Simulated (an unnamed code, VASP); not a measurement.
# MoSe2: VASP beside the unnamed code, part 3 of 3

Aim: how closely do two programs agree when they are given the same cell, functional and k mesh? The cell is taken from a series of runs on this material, whose earlier steps may have relaxed, scaled, displaced or heated it; both programs get it as it stands.

VASP 6.6.1 and the unnamed code.

So far: The starting structure; VASP: zone-centre phonons, LDA.

## Step 3: unnamed code: zone-centre phonons, LDA

Level of this step: the unnamed code beside VASP: Kohn-Sham DFT, plane waves, LDA (unnamed code).

The unnamed code runs on its PAW soft_1 files.

The same cell, functional (in two slightly different forms) and mesh now go to the unnamed code, which takes its cutoff from its data sets.

input.yaml

```yaml
crystal:
  lattice:
    - [3.2118408967, 0.0, 0.0]
    - [-1.6059204483, 2.7815358094, 0.0]
    - [0.0, 0.0, 12.2500534993]
  atoms:
    - { symbol: Se, position: [0.3333333333, 0.6666666667, 0.6143189586] }
    - { symbol: Se, position: [0.6666666667, 0.3333333333, 0.1143189586] }
    - { symbol: Se, position: [0.3333333333, 0.6666666667, 0.8856810414] }
    - { symbol: Se, position: [0.6666666667, 0.3333333333, 0.3856810414] }
    - { symbol: Mo, position: [0.3333333333, 0.6666666667, 0.25] }
    - { symbol: Mo, position: [0.6666666667, 0.3333333333, 0.75] }
kpoints:
  mp_grid: { grid: [12, 12, 3] }
hamiltonian:
  xc: lda
  pseudopotentials: { kind: paw, paw: { folder: soft_1 }, xc_functional: pbe }
scf:
  occupations: { method: fixed }
output:
  eigenvalues: true
phonons:
  method: dfpt
  dielectric: true
  rigid_motions: translations
```

On the command line:

```console
$ dft run input.yaml --threads 8 --pin off --max-ram 16384MiB --backend cpu --events-out ev --progress --plain --runs-dir out
```

Numbers of over 12 decimals in the logs are rounded to 6 here.

The log of the run:

```text
Engine: dft, aarch64-unknown-linux-gnu
Pseudopotentials: kind: paw
Pseudopotential: Se, paw, valence charge 16, recommended cutoff 420 eV (normal), soft_1/Se.paw
Pseudopotential: Mo, paw, valence charge 14, recommended cutoff 420 eV (normal), soft_1/Mo.paw
Functional definition: SPW92
  exchange = slater_x
  correlation = pw_c
Crystal: 6 atoms, lattice volume = 109.440 Å³
Basis set: ecut = 420 eV, 2153 PW (Γ), exchange–correlation on 48×48×180 points (8 copies of the dense FFT grid, shifted against one another)
Bands: 56, of which v1, the nominal top of the filled ones, is band 46 counted from 1 (45 counted from 0)
Symmetry: 24 space group operations
k-points: 121 of 432 (irreducible under 2 space group operations, time reversal used)
Non-local potential: Se, projectors of the file, l = 0: 2, l = 1: 2, l = 2: 3, l = 3: 1
Non-local potential: Mo, projectors of the file, l = 0: 3, l = 1: 2, l = 2: 2, l = 3: 1
PAW form: soft (Blöchl's): semilocal exchange-correlation on the pseudo side does not see the compensation charge
PAW frozen core: Se, regenerated for the run's functional, and the local potential with it (the file was generated under x = pbe(κ = 0.804, μ = 0.219515), c = pbe(β = 0.066725))
PAW frozen core: Mo, regenerated for the run's functional, and the local potential with it (the file was generated under x = pbe(κ = 0.804, μ = 0.219515), c = pbe(β = 0.066725))
PAW one-centre angular grid: Se, 590 points (default); XC on 64 Gauss nodes
PAW one-centre angular grid: Mo, 590 points (default); XC on 64 Gauss nodes
Initial density: superposition of atomic densities (chi_scale 0.1, normalization cell, long waves kept (reshape's long-wave potential 0.07 eV rms))
Initial wavefunctions: pseudopotential atomic-orbital guess
Functional: x = slater, c = lda
SCF iter   1: F=—  HF=-31224.862554 eV  |F-HF|=—  |Δ(HF+E_count)|=         —  Δρ=4.56e-2  dr2=6.43e0  ethr=3.10e-3  ⟨swp⟩=4.7  Hψ=20774  notcnv=0  defer=770
preconditioner: auto → Resta (q_TF=auto, 2.650 Å⁻¹)  ε∞=6.5  [insulator: Δε(μ)=0.444 eV  Ē_g=9.074 eV  n_scr=40 (ndim 8)  ℏωp=21.3 eV  f_vac=0.002  ε∞_Penn≈6.5]
SCF iter   2: F=—  HF=-31223.641390 eV  |F-HF|=—  |Δ(HF+E_count)|=    1.22e0  Δρ=2.84e-2  dr2=1.52e0  ethr=3.10e-3  ⟨swp⟩=2.0  Hψ=9301  notcnv=0  defer=532
SCF iter   3: F=—  HF=-31223.234402 eV  |F-HF|=—  |Δ(HF+E_count)|=   4.07e-1  Δρ=1.44e-2  dr2=7.14e-1  ethr=1.65e-3  ⟨swp⟩=2.6  Hψ=10041  notcnv=0  defer=556
SCF iter   4: F=—  HF=-31223.139376 eV  |F-HF|=—  |Δ(HF+E_count)|=   9.50e-2  Δρ=3.50e-3  dr2=1.51e-2  ethr=7.76e-4  ⟨swp⟩=2.0  Hψ=8072  notcnv=0  defer=873
SCF iter   5: F=—  HF=-31223.136506 eV  |F-HF|=—  |Δ(HF+E_count)|=   2.87e-3  Δρ=7.66e-4  dr2=1.86e-3  ethr=1.64e-5  ⟨swp⟩=2.0  Hψ=12052  notcnv=0  defer=967
SCF iter   6: F=—  HF=-31223.136146 eV  |F-HF|=—  |Δ(HF+E_count)|=   3.60e-4  Δρ=3.68e-4  dr2=1.86e-4  ethr=2.02e-6  ⟨swp⟩=2.0  Hψ=11903  notcnv=0  defer=959
SCF iter   7: F=—  HF=-31223.136130 eV  |F-HF|=—  |Δ(HF+E_count)|=   1.64e-5  Δρ=1.17e-4  dr2=4.27e-5  ethr=2.02e-7  ⟨swp⟩=2.0  Hψ=11844  notcnv=0  defer=414
SCF iter   8: F=—  HF=-31223.136129 eV  |F-HF|=—  |Δ(HF+E_count)|=   8.13e-7  Δρ=3.53e-5  dr2=1.27e-6  ethr=4.64e-8  ⟨swp⟩=2.0  Hψ=7971  notcnv=0  defer=254
SCF iter   9: F=—  HF=-31223.136130 eV  |F-HF|=—  |Δ(HF+E_count)|=   2.89e-7  Δρ=6.38e-6  dr2=5.38e-8  ethr=1.38e-9  ⟨swp⟩=2.0  Hψ=8226  notcnv=0  defer=254
SCF iter  10: F=—  HF=-31223.136130 eV  |F-HF|=—  |Δ(HF+E_count)|=   1.78e-8  Δρ=2.14e-6  dr2=2.86e-9  ethr=5.84e-11  ⟨swp⟩=2.0  Hψ=8162  notcnv=0  defer=254
SCF iter  11: F=—  HF=-31223.136130 eV  |F-HF|=—  |Δ(HF+E_count)|=  2.80e-10  Δρ=4.82e-7  dr2=1.63e-10  ethr=3.11e-12  ⟨swp⟩=2.0  Hψ=8765  notcnv=0  defer=254
SCF iter  12: F=-31223.136130 eV  HF=-31223.136130 eV  |F-HF|=2.18e-11  |Δ(HF+E_count)|=    0.00e0  Δρ=1.03e-7  dr2=2.46e-11  ethr=1.00e-12  ⟨swp⟩=13.1  Hψ=37577  notcnv=0
SCF 1 converged in 12 iterations: F = -31223.136130 eV  dr2 = 2.46e-11
  greatest PAW one-centre occupation: 1.000 electrons in one spin orbital (limit 2), on the Se atom at site 3 (counted from 0), in its partial waves of l = 2
NSCF: frozen V_eff on 4 k-points
DFPT response loops at Γ: preconditioner auto → Resta (q_TF=auto, 2.650 Å⁻¹)  ε∞=10.7 (no band partly filled); β = 1.00, the filter's whole step (`scf.mixing.beta` (0.50) is not read by the response loops at its default; to damp them type it under 1.00, their step now; it binds the ground state too); Broyden in place of MSR1
── the response to a field inside a basis, on 12×12×4 k-points: an SCF that follows is theirs, and a resumed run solves both again ──
Bands: 47, of which v1, the nominal top of the filled ones, is band 46 counted from 1 (45 counted from 0)
k-points: 84 of 576 (irreducible under 8 space group operations)
Initial density: handed on by an earlier stage of this run
Initial wavefunctions: pseudopotential atomic-orbital guess (no wavefunctions were taken with the density)
Eigensolver: Dense (84 Hₖ)
SCF iter   1: F=—  HF=-31222.933503 eV  |F-HF|=—  |Δ(HF+E_count)|=         —  Δρ=5.48e-4  dr2=1.11e-4  ethr=1.00e-1
preconditioner: auto → Resta (q_TF=auto, 2.650 Å⁻¹)  ε∞=10.3  [insulator: Δε(μ)=0.595 eV  Ē_g=6.965 eV  n_scr=40 (ndim 8)  ℏωp=21.3 eV  f_vac=0.014  ε∞_Penn≈10.3]
SCF iter   2: F=—  HF=-31222.933519 eV  |F-HF|=—  |Δ(HF+E_count)|=   1.62e-5  Δρ=3.19e-4  dr2=4.30e-5  ethr=1.21e-7
SCF iter   3: F=—  HF=-31222.933528 eV  |F-HF|=—  |Δ(HF+E_count)|=   8.99e-6  Δρ=6.55e-5  dr2=8.33e-6  ethr=4.68e-8
SCF iter   4: F=—  HF=-31222.933526 eV  |F-HF|=—  |Δ(HF+E_count)|=   1.50e-6  Δρ=2.19e-5  dr2=5.14e-7  ethr=9.05e-9
SCF iter   5: F=-31222.933526 eV  HF=-31222.933526 eV  |F-HF|=2.07e-8  |Δ(HF+E_count)|=   3.27e-8  Δρ=6.72e-6  dr2=3.83e-8  ethr=5.58e-10
SCF 1 converged in 5 iterations: F = -31222.933526 eV  dr2 = 3.83e-8
  greatest PAW one-centre occupation: 1.000 electrons in one spin orbital (limit 2), on the Se atom at site 1 (counted from 0), in its partial waves of l = 2
DFPT response loops at Γ: preconditioner auto → Resta (q_TF=auto, 2.650 Å⁻¹)  ε∞=10.0 (no band partly filled); β = 1.00, the filter's whole step (`scf.mixing.beta` (0.50) is not read by the response loops at its default; to damp them type it under 1.00, their step now; it binds the ground state too); Broyden in place of MSR1
SCF converged after 12 iterations
Free energy (F): -31223.136130 eV
Harris-Foulkes:  -31223.136130 eV  (|F-HF|=2.18e-11)
Internal energy: -31223.136130 eV  (E = F + TS)
E sigma→0 (E₀):  -31223.136130 eV
Fermi energy:    13.767286 eV
--- Per-component energies (eV) ---
  E_band       = -1531.835666
  E_kinetic    = 1301.052467
  E_local      = -11620.808651  (includes V_loc(G=0)·N_el)
  E_nonlocal   = -1093.398709
  E_hartree    = 5896.765140
  E_xc         = -695.241742
  E_vxc        = -808.447450  (∫ρ·V_xc dr)
  E_paw        = -14383.351544  (= ΣΔE_a)
  E_vpaw       = -1103.762366  (= ΣTr[D̂ρ^β])
  E_aug_tail   = -0.001385  (compensation charges beyond the density's cutoff)
  E_ewald      = -10637.966777
  E_core_change = 9.815071  (= ΣΔE_core)
  E_smearing   = -0.000000  (= −TS)
  E_closure    = 0.000000  (closes the sum)
  Σ components = -31223.136130   (vs F -31223.136130, Δ=0.00e0)
--- Band table (eV; the first three rows and the last of 121) ---
  k-point 0: bands = [... 42 lower, 12.1702, 12.2217, 13.2755, 13.7673, 16.2328, 16.2328, 16.3496, 16.3496, ... 6 higher]
  k-point 1: bands = [... 42 lower, 12.1467, 12.1467, 13.5141, 13.7132, 16.2362, 16.2362, 16.2658, 16.2658, ... 6 higher]
  k-point 2: bands = [... 42 lower, 12.1542, 12.2623, 13.3452, 13.5406, 16.0385, 16.0695, 16.1029, 16.1595, ... 6 higher]
  k-point 120: bands = [... 42 lower, 11.2371, 11.6146, 12.6672, 12.8074, 14.8703, 15.2136, 15.6527, 15.8360, ... 6 higher]
--- Phonons (Γ-DFPT): 4 representative perturbations + reference, on 121 of 432 k-points (Σ response iterations 14) ---
  k mesh reduced under 2 symmetry operations, with k and −k counted as one. Each operation leaves every solved perturbation unchanged. A smaller set is not considered because the run solves the response to a homogeneous field
  ASR residual: 1.614e-4 → 0.000e0 eV/Å²; symmetrization residual: 1.856e-5 eV/Å²
  ASR residual per site (eV/Å²): 2.71e-5 2.71e-5 2.71e-5 2.71e-5 1.61e-4 1.61e-4
  Γ frequencies (cm⁻¹): 0.00 0.00 0.00 40.37 40.37 69.95 172.05 172.05 175.86 175.86 246.81 255.53 293.53 293.53 294.08 294.08 357.73 363.26
  ε∞ (high-frequency dielectric tensor):
       17.453565     0.000000     0.000000
        0.000000    17.453565     0.000000
        0.000000     0.000000    11.150896
  ε⁰ (static dielectric tensor: ions relaxed, cell fixed):
       18.093716     0.000000     0.000000
        0.000000    18.093716     0.000000
        0.000000     0.000000    11.395866
  ε⁰ − ε∞ (ionic part):
        0.640151     0.000000     0.000000
        0.000000     0.640151     0.000000
        0.000000     0.000000     0.244970
  softest optical mode at Γ: 40.37 cm⁻¹; the repairs (sum rule, projections) moved no ω² at Γ by more than (1.27 cm⁻¹)²
  Born effective charges Z* (e; rows j = field, columns β = displacement):
    site 0:
         0.95850    0.00000   -0.00000
         0.00000    0.95850   -0.00000
         0.00000   -0.00000    0.72127
    site 1:
         0.95850    0.00000   -0.00000
         0.00000    0.95850    0.00000
        -0.00000    0.00000    0.72127
    site 2:
         0.95850    0.00000    0.00000
         0.00000    0.95850    0.00000
        -0.00000    0.00000    0.72127
    site 3:
         0.95850    0.00000    0.00000
         0.00000    0.95850   -0.00000
         0.00000   -0.00000    0.72127
    site 4:
        -1.91700   -0.00000   -0.00000
        -0.00000   -1.91700    0.00000
        -0.00000   -0.00000   -1.44253
    site 5:
[...]
Z* charge neutrality: 2.662e-2 e pre-enforcement
  solved inside a basis spanned on kpoints, on 12×12×4 k-points, its susceptibility summed on 16×16×4: ε∞ is read to err by 9.4e-2, Z* by 2.9e-2 e (field_mesh: kpoints solves on kpoints); Z* is corrected for what the basis lacks
  optical modes at Γ without the LO–TO term, one row a degenerate level:
      ω (cm⁻¹)  modes    IR ((D/Å)²/amu)
[...]
optical modes at Γ + LO–TO along q̂ = [1.0000, 0.0000, 0.0000]:
      ω (cm⁻¹)  modes    IR ((D/Å)²/amu)
[...]
optical modes at Γ + LO–TO along q̂ = [0.0000, 1.0000, 0.0000]:
      ω (cm⁻¹)  modes    IR ((D/Å)²/amu)
[...]
optical modes at Γ + LO–TO along q̂ = [0.0000, 0.0000, 1.0000]:
      ω (cm⁻¹)  modes    IR ((D/Å)²/amu)
[...]
172.05      2             0.0000
        175.86      2             0.0000
        246.81      1             0.0000
        255.53      1             0.0000
        293.53      2             0.0000
        294.08      2             5.6816
        361.64      1             1.6086
        363.26      1             0.0000
```

The job ended after 2.4 min (8 threads of Arm Neoverse V1, shared host; peak memory 3.2 GiB).

The column dr2 measures how far the density is from self-consistency, as an energy; F and HF (Harris–Foulkes) agree once it is small.

## Step 4: Side by side

Known differences besides the potentials themselves: fixed occupations in the unnamed code, narrow Gaussian smearing in VASP; VASP's response is taken on the typed mesh, the unnamed code refines its own for the field response alone; the data sets hold 92 valence electrons in the unnamed code (on its PAW soft_1 files) and 52 in VASP; the cutoff is 420 eV in the unnamed code and 500 eV in VASP; VASP's log shows a relativistic correction to its local exchange, the unnamed code's none. Total energies have different zeros and are not compared.

Both answers:

```csv
quantity,unnamed code,VASP,difference
ε∞ xx,17.45,17.47,-0.11 %
ε∞ yy,17.45,17.47,-0.11 %
ε∞ zz,11.15,11.21,-0.53 %
Born charge of Se1 (mean of the diagonal) (e),0.88,0.89,-0.01
Born charge of Mo5 (mean of the diagonal) (e),-1.76,-1.77,+0.02
optical mode 1 to 2 (cm⁻¹),40.4,40.2,+0.1
optical mode 3 (cm⁻¹),70.0,69.8,+0.20 %
optical mode 4 to 5 (cm⁻¹),172.1,172.5,-0.24 %
optical mode 6 to 7 (cm⁻¹),175.9,176.3,-0.28 %
optical mode 8 (cm⁻¹),246.8,248.1,-0.54 %
optical mode 9 (cm⁻¹),255.5,256.7,-0.45 %
optical mode 10 to 11 (cm⁻¹),293.5,294.2,-0.24 %
optical mode 12 to 13 (cm⁻¹),294.1,294.8,-0.25 %
optical mode 14 (cm⁻¹),357.7,359.4,-0.48 %
optical mode 15 (cm⁻¹),363.3,365.2,-0.53 %
```

Modes are paired by rising frequency, not by their patterns, so a pair may set unlike modes beside each other; they are those without the splitting of longitudinal modes.

## Step 5: What came out

```yaml
r_m_s_difference_of_the_optical_zone_centre_modes_each_program_s_sorted_by_frequency_zone_centre_phonons_lda: 0.92 cm⁻¹
difference_in_optical_mode_8_zone_centre_phonons_lda: -0.5 %
```

What this shows: The r.m.s. difference of the optical zone-centre modes, each program's sorted by frequency is 0.92 cm⁻¹ (zone-centre phonons, LDA). The data sets hold unlike numbers of valence electrons (92 in the unnamed code and 52 in VASP), so part of the differences may come from the potentials. Among the rows given in per cent, the largest difference of the zone-centre phonons, LDA pair is in optical mode 8, -0.5 %. Such differences can come from data sets, numerical settings and the points named under the comparisons, not from the functional's error against experiment.

[Lines on the potential files, build, host, timing and source positions are cut from VASP's logs without a mark.]

[Logs are printed without paths, hosts, clocks, repeated set-up lines and the standing remarks that a program may print on its own settings, such as how far it seeks lower states.]

[Hosts, paths, dates, database ids (printed as entryN), source tags and the programs' standing remarks are cut or masked in the printed files.]

[VASP runs that did not converge can be left out without a line of their own.]
